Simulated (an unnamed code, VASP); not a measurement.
**AlRu in two plane-wave programs**

Aim: how closely do two programs agree when they are given the same cell, functional and k mesh? The structure shown is the end of the unnamed-code relaxation below.

Method: plane waves, with VASP 6.6.1 beside it; LDA, in the unnamed code.

### Step 1. Starting point

It takes space group P4/mmm (No. 123, tetragonal). The conventional cell has a = 2.835 Å, b = 2.835 Å, c = 3.083 Å, α = 90.00°, β = 90.00°, γ = 90.00°. Nearest to Al lie 8 Ru at 2.53 Å. Ru has 8 Al at 2.53 Å nearest. Farther neighbours are not listed.

Structure file:

```cif
data_structure
_symmetry_space_group_name_H-M 'P4/mmm'
_symmetry_Int_Tables_number 123
_cell_length_a 2.8355
_cell_length_b 2.8355
_cell_length_c 3.0828
_cell_angle_alpha 90.000
_cell_angle_beta 90.000
_cell_angle_gamma 90.000
_cell_volume 24.79
loop_
_atom_site_label
_atom_site_type_symbol
_atom_site_symmetry_multiplicity
_atom_site_Wyckoff_symbol
_atom_site_fract_x
_atom_site_fract_y
_atom_site_fract_z
_atom_site_occupancy
Al1 Al 1 a 0.00000 0.00000 0.00000 1
Ru1 Ru 1 d 0.50000 0.50000 0.50000 1
```

### Step 2. The unnamed code: relaxation, LDA

The unnamed code runs on its PAW soft_1 files.

This run makes the geometry at which the two programs are then compared.

input.yaml reads:

```yaml
crystal:
  lattice:
    - [2.8354928275, 0.0, 0.0]
    - [0.0, 2.8354928275, 0.0]
    - [0.0, 0.0, 3.0476375654]
  atoms:
    - { symbol: Al, position: [0.0, 0.0, 0.0] }
    - { symbol: Ru, position: [0.5, 0.5, 0.5] }
kpoints:
  mp_grid: { grid: [16, 16, 16] }
hamiltonian:
  xc: lda
  pseudopotentials: { kind: paw, paw: { folder: soft_1 }, xc_functional: pbe }
scf:
  occupations: { method: methfessel_paxton, width: 0.2 }
output:
  forces: true
  stress: true
  eigenvalues: true
relax:
  adjacent_minimum: "off"
  f_tol: 0.001
  max_steps: 60
  cell: { stress_tol: 0.01, fix: [a, b, gamma] }
```

The run is started by

```
$ dft run input.yaml --threads 4 --pin off --max-ram 10240MiB --backend cpu --events-out ev --progress --plain --runs-dir out
```

Numbers of over 12 decimals in the logs are rounded to 6 here.

The log of the run:

```text
Engine: dft, aarch64-unknown-linux-gnu
Pseudopotentials: kind: paw
Pseudopotential: Al, paw, valence charge 3, recommended cutoff 420 eV (normal), soft_1/Al.paw
Pseudopotential: Ru, paw, valence charge 16, recommended cutoff 420 eV (normal), soft_1/Ru.paw
Functional definition: SPW92
  exchange = slater_x
  correlation = pw_c
Crystal: 2 atoms, lattice volume = 24.503 Å³
Basis set: ecut = 420 eV, 471 PW (Γ)
Bands: 14, of which v1, the nominal top of the filled ones, is band 10 counted from 1 (9 counted from 0)
Symmetry: 16 space group operations
Space group: P4/mmm (ITA 123), of the structure as read, at distance tolerance 2.9e-5 Å
k-points: 405 of 4096
Non-local potential: Al, projectors of the file, l = 0: 2, l = 1: 2, l = 2: 1
Non-local potential: Ru, projectors of the file, l = 0: 3, l = 1: 2, l = 2: 2, l = 3: 1
PAW form: soft (Blöchl's): semilocal exchange-correlation on the pseudo side does not see the compensation charge
PAW frozen core: Al, regenerated for the run's functional, and the local potential with it (the file was generated under x = pbe(κ = 0.804, μ = 0.219515), c = pbe(β = 0.066725))
PAW frozen core: Ru, regenerated for the run's functional, and the local potential with it (the file was generated under x = pbe(κ = 0.804, μ = 0.219515), c = pbe(β = 0.066725))
PAW one-centre angular grid: Al, 110 points (default); XC on 64 Gauss nodes
PAW one-centre angular grid: Ru, 590 points (default); XC on 64 Gauss nodes
Initial density: superposition of atomic densities (chi_scale 0.1, normalization cell, long waves kept (reshape's long-wave potential 0.00 eV rms))
Initial wavefunctions: pseudopotential atomic-orbital guess
Functional: x = slater, c = lda
SCF iter   1: F=—  HF=-6273.448538 eV  |F-HF|=—  |Δ(HF+E_count)|=         —  Δρ=1.19e-1  dr2=3.98e0  ethr=3.10e-3  ⟨swp⟩=4.8  Hψ=28656  notcnv=0
preconditioner: auto → none  [metal: Δε(μ)=0.007 eV  Ē_g=9.463 eV  σ=0.200 eV  W_gap=0.03  n_scr=6 (ndim 8)  ℏωp=24.9 eV  f_vac=0.000  D(μ)=1.30/eV (n_scr^D=14)  sad-step TF]
SCF iter   2: F=—  HF=-6272.754807 eV  |F-HF|=—  |Δ(HF+E_count)|=   6.94e-1  S|Δr|=    0.00e0  Δρ=7.02e-2  dr2=1.44e0  ethr=3.10e-3  ⟨swp⟩=2.9  Hψ=12827  notcnv=0  defer=38
SCF iter   3: F=—  HF=-6272.395817 eV  |F-HF|=—  |Δ(HF+E_count)|=   3.59e-1  S|Δr|=    0.00e0  Δρ=4.28e-3  dr2=4.71e-3  ethr=3.10e-3  ⟨swp⟩=2.0  Hψ=9298  notcnv=0  defer=38
SCF iter   4: F=—  HF=-6272.395354 eV  |F-HF|=—  |Δ(HF+E_count)|=   4.63e-4  S|Δr|=    0.00e0  Δρ=9.39e-4  dr2=1.52e-4  ethr=2.48e-5  ⟨swp⟩=1.2  Hψ=9066  notcnv=0  defer=36
SCF iter   5: F=—  HF=-6272.395316 eV  |F-HF|=—  |Δ(HF+E_count)|=   3.77e-5  S|Δr|=    0.00e0  Δρ=2.98e-4  dr2=1.58e-5  ethr=7.98e-7  ⟨swp⟩=2.7  Hψ=9675  notcnv=0  defer=36
SCF iter   6: F=—  HF=-6272.395312 eV  |F-HF|=—  |Δ(HF+E_count)|=   4.57e-6  S|Δr|=    0.00e0  Δρ=3.61e-5  dr2=1.04e-7  ethr=8.30e-8  ⟨swp⟩=2.6  Hψ=9347  notcnv=0  defer=36
SCF iter   7: F=-6272.395312 eV  HF=-6272.395312 eV  |F-HF|=6.85e-10  |Δ(HF+E_count)|=   2.00e-8  S|Δr|=    0.00e0  Δρ=3.59e-6  dr2=9.98e-10  ethr=5.26e-10  ⟨swp⟩=5.4  Hψ=23436  notcnv=0
SCF 1 converged in 7 iterations: F = -6272.395312 eV  dr2 = 9.98e-10
  greatest PAW one-centre occupation: 1.000 electrons in one spin orbital (limit 2), on the Ru atom at site 1 (counted from 0), in its partial waves of l = 0
relax step   1: F+E_penalty+E_count = -6272.39531189 eV  Δ(F+E_penalty+E_count) = +0.000e0 eV  max|allowed force component| = 9.516e-30 eV/Å  Δτ_max = 0.0000 Å  P = +13.663 GPa  Ω = 24.503 Å³  fix = [a, b, gamma]  reactions: a +18.431, b +18.431 GPa  (7 SCF iters, dr2 threshold 1.00e-7 eV, accepted)
[...]
relax step   2: F+E_penalty+E_count = -6272.39864072 eV  Δ(F+E_penalty+E_count) = -3.329e-3 eV  max|allowed force component| = 2.214e-29 eV/Å  Δτ_max = 0.0000 Å  P = +10.732 GPa  Ω = 24.775 Å³  energy of the carried Pulay correction = -2.527e-4 eV  fix = [a, b, gamma]  reactions: a +16.033, b +16.033 GPa  (4 SCF iters, dr2 threshold 2.00e-7 eV, accepted)
[...]
relax step   3: F+E_penalty+E_count = -6272.39863626 eV  Δ(F+E_penalty+E_count) = +4.458e-6 eV  max|allowed force component| = 1.016e-28 eV/Å  Δτ_max = 0.0000 Å  P = +10.639 GPa  Ω = 24.784 Å³  energy of the carried Pulay correction = -2.609e-4 eV  fix = [a, b, gamma]  reactions: a +15.956, b +15.956 GPa  (3 SCF iters, dr2 threshold 4.33e-8 eV, accepted)
[...]
relax step   4: F+E_penalty+E_count = -6272.39891181 eV  Δ(F+E_penalty+E_count) = -2.755e-4 eV  max|allowed force component| = 1.775e-30 eV/Å  Δτ_max = 0.0000 Å  P = +10.645 GPa  Ω = 24.784 Å³  fix = [a, b, gamma]  reactions: a +15.958, b +15.958 GPa  stress off target by 1.95e-2 GPa on what of the cell is left free  SCF on the basis re-selected at this cell (its energy is not comparable with the rows above)  (5 SCF iters)
[...]
relax step   5: F+E_penalty+E_count = -6272.39891069 eV  Δ(F+E_penalty+E_count) = +1.113e-6 eV  max|allowed force component| = 5.206e-29 eV/Å  Δτ_max = 0.0000 Å  P = +10.631 GPa  Ω = 24.786 Å³  energy of the carried Pulay correction = -1.197e-6 eV  fix = [a, b, gamma]  reactions: a +15.946, b +15.946 GPa  (3 SCF iters, dr2 threshold 9.49e-10 eV, accepted)
[...]
relax step   6: F+E_penalty+E_count = -6272.39891121 eV  Δ(F+E_penalty+E_count) = -5.178e-7 eV  max|allowed force component| = 3.925e-29 eV/Å  Δτ_max = 0.0000 Å  P = +10.631 GPa  Ω = 24.786 Å³  fix = [a, b, gamma]  reactions: a +15.946, b +15.946 GPa  stress off target by 1.54e-4 GPa on what of the cell is left free  SCF on the basis re-selected at this cell (its energy is not comparable with the rows above)  (4 SCF iters)
basis re-selected at this cell: Δ(F+E_penalty+E_count) = -5.178e-7 eV, ΔP = +0.000 GPa vs the last step (what re-selecting the basis moved, of the pressure what is left beyond the Pulay correction that the steps carried, after the strain that the cell walked since its last selection, with what the two solves' SCF thresholds leave and, on support functions, any second-order correction that the steps lacked; it is no m [...]
SCF converged after 4 iterations
Stability not checked: this state was not tested for a lower state beside it, because cold or Methfessel-Paxton smearing, or corrected tetrahedra, fill the levels in a way that the test cannot read (fill_not_monotonic; see scf.lower_state_search)
Free energy (F): -6272.398911 eV
Harris-Foulkes:  -6272.398911 eV  (|F-HF|=0.00e0)
Internal energy: -6272.398373 eV  (E = F + TS)
E sigma→0 (E₀):  -6272.398777 eV
Entropy (-TS):   -0.000538 eV (-0.269 meV/atom)
Fermi energy:    17.321924 eV
--- Per-component energies (eV) ---
  E_band       = -99.815509
  E_kinetic    = 492.740884
  E_local      = -1749.476467  (includes V_loc(G=0)·N_el)
  E_nonlocal   = 432.381991
  E_hartree    = 634.687983
  E_xc         = -210.040209
  E_vxc        = -248.622379  (∫ρ·V_xc dr)
  E_paw        = -3829.420192  (= ΣΔE_a)
  E_vpaw       = -296.216109  (= ΣTr[D̂ρ^β])
  E_aug_tail   = 0.000613  (compensation charges beyond the density's cutoff)
  E_ewald      = -2043.900376
  E_core_change = 0.627401  (= ΣΔE_core)
  E_smearing   = -0.000538  (= −TS)
  E_closure    = -0.000000  (closes the sum)
  Σ components = -6272.398911   (vs F -6272.398911, Δ=0.00e0)
--- Forces (eV/Å), atoms counted from 1 ---
  atom   1  Al    -0.00000000     0.00000000     0.00000000
  atom   2  Ru    -0.00000000    -0.00000000    -0.00000000
  max |Σ_I F_I| component: 7.30e-29 eV/Å
--- Stress (GPa, compression-positive) ---
       15.946108      -0.000000      -0.000000
       -0.000000      15.946108      -0.000000
       -0.000000      -0.000000       0.000154
  P = ⅓ Tr σ = 10.6308 GPa (106.308 kbar)
--- Band table (eV; the first three rows and the last of 405) ---
  k-point 0: bands = [... 6 lower, 13.2538, 17.3467, 17.3467, 17.8908, 22.0003, 24.5783, 24.5783, 28.4480]
  k-point 1: bands = [... 6 lower, 13.2757, 17.2751, 17.2751, 17.8976, 21.7383, 24.7148, 24.7148, 28.2480]
  k-point 2: bands = [... 6 lower, 13.3389, 17.0816, 17.0816, 17.9169, 21.0988, 25.1021, 25.1021, 27.7292]
  k-point 404: bands = [... 6 lower, 12.2816, 18.7362, 19.4738, 20.2690, 21.2089, 21.8036, 21.8036, 26.0969]
--- Relaxed structure (4 steps of the walk, 4 accepted, 2 SCFs on fresh bases) ---
  F+E_penalty+E_count = -6272.39891121 eV   max|allowed force component| = 3.925e-29 eV/Å   (the final SCF, on the basis selected at the relaxed cell)
  cell:  # Å, volume = 24.7858 Å³
    - [2.8354928275, 0.0, 0.0]
    - [0.0, 2.8354928275, 0.0]
    - [0.0, 0.0, 3.082806]
  atoms:
    - { symbol: Al, position: [0, 0, 0.0] }
    - { symbol: Ru, position: [0.500000, 0.500000, 0.5] }
```

Wall time 9.2 s (4 threads of Arm Neoverse V2, shared host); peak memory 0.43 GiB.

### Step 3. VASP: single point, LDA, pair 1

The same cell, functional (in two slightly different forms), mesh and smearing now go to VASP, with its own data sets.

Lines of VASP's logs that name or quote its potential files are left out.

INCAR reads:

```
SYSTEM = AlRu
PREC = Accurate
ENCUT = 500
EDIFF = 1E-06
NELM = 120
ISMEAR = 1
SIGMA = 0.2
LREAL = .FALSE.
ALGO = Normal
GGA = CA
NBANDS = 14
LASPH = .TRUE.
LORBIT = 11
LWAVE = .FALSE.
LCHARG = .FALSE.
ISIF = 2
GGA_COMPAT = .FALSE.
KPAR = 2
```

POSCAR reads:

```
AlRu
1.0
    2.8354928275      0.0000000000      0.0000000000
    0.0000000000      2.8354928275      0.0000000000
    0.0000000000      0.0000000000      3.0828057161
Al Ru
1 1
Direct
    0.0000000000      0.0000000000      0.0000000000
    0.5000000000      0.5000000000      0.5000000000
```

KPOINTS reads:

```
Automatic mesh
0
Gamma
16 16 16
0 0 0
```

PAW data sets: Al and Ru_pv (LDA family, release 64).

The run is started by

```
$ mpirun -np 2 vasp_std
```

The log of the run:

```text
[banner, memory and clock lines left out]
running    2 mpi-ranks, on    1 nodes
 distrk:  each k-point on    1 cores,    2 groups
 distr:  one band on    1 cores,    1 groups

 POSCAR found type information on POSCAR AlRu
 POSCAR found :  2 types and       2 ions
 LDA part: xc-table for (Slater(with rela. corr.)+CA(PZ))
 , standard interpolation
 POSCAR, INCAR and KPOINTS ok, starting setup
 FFT: planning ... GRIDC
 FFT: planning ... GRID_SOFT
 FFT: planning ... GRID
 WAVECAR not read
 entering main loop
       N       E                     dE             d eps       ncg     rms          rms(c)
DAV:   1     0.112753874232E+03    0.11275E+03   -0.92702E+03 11676   0.111E+03
DAV:   2    -0.149121307105E+02   -0.12767E+03   -0.12207E+03 12630   0.320E+02
DAV:   3    -0.167623267342E+02   -0.18502E+01   -0.18419E+01 13782   0.409E+01
DAV:   4    -0.167763875012E+02   -0.14061E-01   -0.14056E-01 14514   0.359E+00
DAV:   5    -0.167766181279E+02   -0.23063E-03   -0.23053E-03 14418   0.384E-01    0.147E+01
DAV:   6    -0.161588093714E+02    0.61781E+00   -0.24546E+00 12354   0.183E+01    0.274E+00
DAV:   7    -0.160961969162E+02    0.62612E-01   -0.19086E-01 12144   0.505E+00    0.258E+00
DAV:   8    -0.160764502606E+02    0.19747E-01   -0.19813E-02 14220   0.107E+00    0.224E-01
DAV:   9    -0.160762973833E+02    0.15288E-03   -0.59373E-04 14240   0.145E-01    0.133E-01
DAV:  10    -0.160762806965E+02    0.16687E-04   -0.48997E-05 13548   0.789E-02    0.145E-02
DAV:  11    -0.160762793148E+02    0.13817E-05   -0.63194E-06 14166   0.280E-02    0.838E-03
DAV:  12    -0.160762792081E+02    0.10668E-06   -0.22274E-07  9928   0.525E-03
   1 F= -.16076279E+02 E0= -.16076101E+02  d E =-.535114E-03
```

Hardware: 2 MPI ranks of AMD EPYC 7R43 (Zen 3), shared host.

From OUTCAR (step 3):

```text
ion  position               nearest neighbor table
   1  0.000  0.000  0.000-   2 2.53   2 2.53   2 2.53   2 2.53   2 2.53   2 2.53   2 2.53   2 2.53

  LATTYP: Found a simple tetragonal cell.
 ALAT       =     2.8354928275
 C/A-ratio  =     1.0872204247

 Subroutine GETGRP returns: Found 16 space group operations
 (whereof 16 operations were pure point group operations)

The static configuration has the point symmetry D_4h.

 Found    405 irreducible k-points:

   k-points           NKPTS =    405   k-points in BZ     NKDIM =    405   number of bands    NBANDS=     14

   dimension x,y,z NGX =    24 NGY =   24 NGZ =   24
   dimension x,y,z NGXF=    48 NGYF=   48 NGZF=   48

   ENCUT  =  500.0 eV  36.75 Ry    6.06 a.u.   5.17  5.17  5.62*2*pi/ulx,y,z

   NELECT =      17.0000    total number of electrons

 k-points in reciprocal lattice and weights: Automatic mesh
   0.00000000  0.00000000  0.00000000       0.000
   0.06250000  0.00000000  0.00000000       0.001
   0.12500000  0.00000000  0.00000000       0.001
   0.18750000  0.00000000  0.00000000       0.001
   0.25000000  0.00000000  0.00000000       0.001
   0.31250000  0.00000000  0.00000000       0.001
   0.37500000  0.00000000  0.00000000       0.001
   0.43750000  0.00000000  0.00000000       0.001
   0.50000000  0.00000000  0.00000000       0.000
[...]
0.50000000  0.43750000  0.50000000       0.001
   0.50000000  0.50000000  0.50000000       0.000

 average (electrostatic) potential at core
       1 -65.5622       2 -67.3031

 E-fermi :  11.7032

 k-point     1 :       0.0000    0.0000    0.0000
  band No.  band energies     occupation
    ...
      4       1.5225      2.00000
      5       7.5633      2.00000
      6       7.6280      2.00000
      7      11.7278      0.79410
      8      11.7278      0.79410
      9      12.2723     -0.00043
     10      16.3783      0.00000
     11      18.9588      0.00000
     12      18.9588      0.00000
     13      22.8855      0.00000
    ...

 k-point     2 :       0.0625    0.0000    0.0000
  band No.  band energies     occupation
    ...
      4       1.6069      2.00000
      5       7.6033      2.00000
      6       7.6703      2.00000
      7      11.5668      1.90693
      8      11.7409      0.68717
      9      12.1631     -0.00541
     10      16.5902      0.00000
     11      18.4739      0.00000
     12      19.1159      0.00000
     13      22.8736      0.00000
    ...

 k-point     3 :       0.1250    0.0000    0.0000
  band No.  band energies     occupation
    ...
      3     -29.8821      2.00000
      4       1.8562      2.00000
      5       7.7073      2.00000
      6       7.7924      2.00000
      7      11.1659      2.00097
      8      11.7786      0.40955
      9      11.8739     -0.00497
     10      17.1443      0.00000
     11      17.4459      0.00000
     12      19.5500      0.00000
    ...

  Total        2.5882187      2.5882187      0.1100895      0.0000000      0.0000000      0.0000000
  in kB      167.3047555    167.3047555      7.1162863      0.0000000      0.0000000      0.0000000
  external PRESSURE =     113.9085991 kB  Pullay stress =       0.0000000 kB

  energy-cutoff  :      500.00
  volume of cell :       24.79
      direct lattice vectors                 reciprocal lattice vectors
     2.835492827  0.000000000  0.000000000     0.352672379  0.000000000  0.000000000
     0.000000000  2.835492827  0.000000000     0.000000000  0.352672379  0.000000000
     0.000000000  0.000000000  3.082805716     0.000000000  0.000000000  0.324379832

 POSITION                                       TOTAL-FORCE (eV/Angst)
 -----------------------------------------------------------------------------------
      0.00000      0.00000      0.00000         0.000000      0.000000      0.000000
      1.41775      1.41775      1.54140         0.000000      0.000000      0.000000
 -----------------------------------------------------------------------------------
    total drift:                                0.000000     -0.000000     -0.000000

  FREE ENERGIE OF THE ION-ELECTRON SYSTEM (eV)
  ---------------------------------------------------
  free  energy   TOTEN  =       -16.0762792081 eV

  energy  without entropy=      -16.0757440945  energy(sigma->0) =      -16.07610084

 total charge
# of ion       s       p       d       tot
------------------------------------------
    1        0.409   0.463   0.000   0.872
    2        0.368   6.283   6.296  12.947
--------------------------------------------------
tot          0.777   6.746   6.296  13.819

[... 3 further parts left out ...]
```

This run has no spin polarisation. Its electron count is odd, so without a moment it is a metal by construction.

### Step 4. Comparison

Known differences besides the potentials themselves: the two LDA forms differ slightly; the data sets hold 19 valence electrons in the unnamed code (on its PAW soft_1 files) and 17 in VASP; the cutoff is 420 eV in the unnamed code and 500 eV in VASP; VASP's log shows a relativistic correction to its local exchange, the unnamed code's none; the unnamed code's pressure holds a Pulay correction, VASP's none. Total energies have different zeros and are not compared.

The two programs side by side:

```
      quantity  unnamed  VASP  difference
pressure (GPa)   10.63  11.39       -0.76
```

### Step 5. The unnamed code: relaxation, LDA

This run makes the geometry at which the two programs are then compared. The cell compared in this pair holds 24.55 Å³, against 24.79 Å³ for the pair before.

The structure compared here is the end of the unnamed-code relaxation.

input.yaml, the sections that differ from step 2:

```yaml
crystal:
  lattice:
    - [2.8982533311, 0.0627605036, 0.0627605036]
    - [0.0627605036, 2.8982533311, 0.0627605036]
    - [0.0627605036, 0.0627605036, 2.8982533311]
  atoms:
    - { symbol: Al, position: [0.0, 0.0, 0.0] }
    - { symbol: Ru, position: [0.5, 0.5, 0.5] }
  conventional_axes: [[1, -1, 0], [0, 1, -1], [1, 1, 1]]
# kpoints, hamiltonian, scf, output, relax: as in step 2
```

The run is started by

```
$ dft run input.yaml --threads 4 --pin off --max-ram 10240MiB --backend cpu --events-out ev --progress --plain --runs-dir out
```

The log of the run:

```text
[...]
Crystal: 2 atoms, lattice volume = 24.311 Å³
Basis set: ecut = 420 eV, 467 PW (Γ)
Bands: 14, of which v1, the nominal top of the filled ones, is band 10 counted from 1 (9 counted from 0)
Symmetry: 12 space group operations
[...]
k-points: 417 of 4096
[...]
k-point 416: bands = [... 6 lower, 12.4400, 19.2782, 19.2782, 20.0086, 21.5158, 22.2576, 22.2576, 26.0539]
--- Relaxed structure (5 steps of the walk, 5 accepted, 2 SCFs on fresh bases) ---
[...]
cell:  # Å, volume = 24.5466 Å³
    - [2.908012, 0.072520, 0.072520]
    - [0.072520, 2.908012, 0.072520]
    - [0.072520, 0.072520, 2.908012]
  atoms:
    - { symbol: Al, position: [0, 0, 0] }
    - { symbol: Ru, position: [0.500000, 0.500000, 0.500000] }
[key lines of the parts left out:]
SCF converged after 4 iterations
Free energy (F): -6272.370981 eV
Fermi energy:    17.472261 eV
P = ⅓ Tr σ = 13.6736 GPa (136.736 kbar)
```

Run time: 10 s. Hardware: 4 threads of Arm Neoverse V2, shared host; peak memory 0.43 GiB.

[end of part 1 of 2]

[Lines on the potential files, build, host, timing and source positions are cut from VASP's logs without a mark.]

[Logs are printed without paths, hosts, clocks, repeated set-up lines and the standing remarks that a program may print on its own settings, such as how far it seeks lower states.]

[Hosts, paths, dates, database ids (printed as entryN), source tags and the programs' standing remarks are cut or masked in the printed files.]

[VASP runs that did not converge can be left out without a line of their own.]
